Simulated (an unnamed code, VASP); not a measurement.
# Si2H2S3 (P-42_1c) in two plane-wave programs, part 3 of 3

Aim: how closely do two programs agree when they are given the same cell, functional and k mesh? Of the first pair: The structure shown is the start of the unnamed-code relaxation below; VASP solves that cell, so the two are compared at the walk's first step.

VASP 6.6.1 and the unnamed code.

So far. Step 3 (VASP: single point, PBEsol, start cell, pair 1): The run ends at a pressure of 0.40 GPa, with forces up to 0.38 eV/Å.

## (6) VASP: single point, PBEsol, relaxed cell, pair 2

Level of this step: PBEsol; plane waves and PAW (Si, H, S) (VASP).

The same cell, functional, mesh and smearing now go to VASP, with its own data sets.

Input file INCAR:

```
SYSTEM = Si2H2S3
PREC = Accurate
ENCUT = 500
EDIFF = 1E-06
NELM = 120
ISMEAR = -1
SIGMA = 0.01
LREAL = .FALSE.
ALGO = Normal
GGA = PS
NBANDS = 76
LORBIT = 11
LWAVE = .FALSE.
LCHARG = .FALSE.
ISIF = 2
LASPH = .TRUE.
GGA_COMPAT = .FALSE.
EFERMI = MIDGAP
KPAR = 4
```

Input file POSCAR:

```
Si2H2S3
1.0
    7.7542966082      0.0000000000      0.0000000000
    0.0000000000      7.7542966082      0.0000000000
    0.0000000000      0.0000000000      8.6847017543
Si H S
8 8 12
Direct
    0.4326937315      0.7044180417      0.6346827995
    0.5673062685      0.2955819583      0.6346827995
    0.7955819583      0.0673062685      0.1346827995
    0.2955819583      0.4326937315      0.3653172005
    0.2044180417      0.9326937315      0.1346827995
    0.9326937315      0.7955819583      0.8653172005
    0.0673062685      0.2044180417      0.8653172005
    0.7044180417      0.5673062685      0.3653172005
    0.3854692073      0.8545714364      0.7331642056
    0.6145307927      0.1454285636      0.7331642056
    0.6454285636      0.1145307927      0.2331642056
    0.1454285636      0.3854692073      0.2668357944
    0.8545714364      0.6145307927      0.2668357944
    0.1145307927      0.3545714364      0.7668357944
    0.8854692073      0.6454285636      0.7668357944
    0.3545714364      0.8854692073      0.2331642056
    0.5000000000      0.5000000000      0.7893562609
    0.5000000000      0.5000000000      0.2106437391
    0.0000000000      0.0000000000      0.7106437391
    0.0000000000      0.0000000000      0.2893562609
    0.6469159708      0.7920601257      0.4992686418
    0.3530840292      0.2079398743      0.4992686418
    0.7079398743      0.8530840292      0.9992686418
    0.2079398743      0.6469159708      0.5007313582
    0.7920601257      0.3530840292      0.5007313582
    0.8530840292      0.2920601257      0.0007313582
    0.1469159708      0.7079398743      0.0007313582
    0.2920601257      0.1469159708      0.9992686418
```

Input file KPOINTS:

```
Automatic mesh
0
Gamma
4 4 3
0 0 0
```

The projector-augmented-wave data sets are Si, H and S (PBE family, release 64).

On the command line:

```bash
mpirun -np 4 vasp_std
```

Log:

```text
[banner, memory and clock lines left out]
running    4 mpi-ranks, on    1 nodes
[...]
[... a notice as in an earlier step ...]

 [... a notice as in an earlier step ...]

 LDA part: xc-table for (Slater+PW92), standard interpolation
 POSCAR, INCAR and KPOINTS ok, starting setup
[...]
entering main loop
       N       E                     dE             d eps       ncg     rms          rms(c)
DAV:   1     0.516877967027E+03    0.51688E+03   -0.44431E+04  1824   0.120E+03
DAV:   2    -0.848513223669E+02   -0.60173E+03   -0.57105E+03  2288   0.210E+02
DAV:   3    -0.139785315042E+03   -0.54934E+02   -0.54393E+02  2232   0.663E+01
DAV:   4    -0.141251836920E+03   -0.14665E+01   -0.14581E+01  2312   0.123E+01
[...]
DAV:  14    -0.136952717820E+03   -0.19392E-05   -0.45144E-06  2192   0.739E-03    0.862E-03
DAV:  15    -0.136952719452E+03   -0.16322E-05   -0.20791E-06  1488   0.451E-03    0.709E-03
DAV:  16    -0.136952719038E+03    0.41404E-06   -0.20533E-07  1344   0.186E-03
   1 F= -.13695272E+03 E0= -.13695272E+03  d E =0.000000E+00
```

Parts of OUTCAR (step 6):

```text
  Total       -0.4729811     -0.4729811     -0.4634561      0.0000000      0.0000000      0.0000000
  in kB       -1.4511577     -1.4511577     -1.4219340      0.0000000      0.0000000      0.0000000
  external PRESSURE =      -1.4414165 kB  Pullay stress =       0.0000000 kB

 POSITION                                       TOTAL-FORCE (eV/Angst)
 -----------------------------------------------------------------------------------
      3.35524      5.46227      5.51203         0.003507     -0.008865     -0.008044
      4.39906      2.29203      5.51203        -0.003507      0.008865     -0.008044
      6.16918      0.52191      1.16968         0.008865     -0.003507     -0.008044
      2.29203      3.35524      3.17267         0.008865      0.003507      0.008044
      1.58512      7.23238      1.16968        -0.008865      0.003507     -0.008044
      7.23238      6.16918      7.51502         0.003507      0.008865      0.008044
      0.52191      1.58512      7.51502        -0.003507     -0.008865      0.008044
      5.46227      4.39906      3.17267        -0.008865     -0.003507      0.008044
      2.98904      6.62660      6.36731        -0.000824      0.006148      0.005205
      4.76525      1.12770      6.36731         0.000824     -0.006148      0.005205
      5.00484      0.88811      2.02496        -0.006148      0.000824      0.005205
      1.12770      2.98904      2.31739        -0.006148     -0.000824     -0.005205
      6.62660      4.76525      2.31739         0.006148      0.000824     -0.005205
      0.88811      2.74945      6.65974         0.000824      0.006148     -0.005205
[...]
-----------------------------------------------------------------------------------
    total drift:                               -0.000000     -0.000000      0.000000

  FREE ENERGIE OF THE ION-ELECTRON SYSTEM (eV)
  ---------------------------------------------------
  free  energy   TOTEN  =      -136.9527190382 eV

  energy  without entropy=     -136.9527190382  energy(sigma->0) =     -136.95271904

[... 1 part as in an earlier step ...]

[... 2 further parts left out ...]
[key lines of the parts left out:]
E-fermi :   3.2323
```

The run ends at a pressure of -0.14 GPa, with forces up to 0.024 eV/Å.

## (7) Side by side

What differs besides the data sets and the points named for the pairs above, as far as they apply: the cutoff is 420 eV in the unnamed code and 500 eV in VASP; the unnamed code's pressure holds a Pulay correction, VASP's none. Total energies have different zeros and are not compared.

The two programs side by side:

| quantity | unnamed code | VASP | difference |
| --- | --- | --- | --- |
| pressure (GPa) | -0.03 | -0.14 | +0.11 |
| gap on the k mesh (eV) | 3.070 | 3.093 | -0.023 |

The largest component of a force difference here is 18 meV/Å. A gap on the mesh is an upper bound, since the band edges may lie between its points.

## (8) What came out

* r.m.s. force difference (single point, PBEsol, start cell, pair 1): 9.6 meV/Å
* difference in gap on the k mesh (single point, PBEsol, relaxed cell, pair 2): -0.023 eV
* r.m.s. force difference (single point, PBEsol, relaxed cell, pair 2): 9.1 meV/Å

In words: The r.m.s. force difference is 9.6 meV/Å (single point, PBEsol, start cell, pair 1), within the 12 meV/Å picked in this series as the mark of a large difference. How closely two codes agree says nothing of how well the functional describes the real material.

[Lines on the potential files, build, host, timing and source positions are cut from VASP's logs without a mark.]

[Logs are printed without paths, hosts, clocks, repeated set-up lines and the standing remarks that a program may print on its own settings, such as how far it seeks lower states.]

[Hosts, paths, dates, database ids (printed as entryN), source tags and the programs' standing remarks are cut or masked in the printed files.]

[VASP runs that did not converge can be left out without a line of their own.]
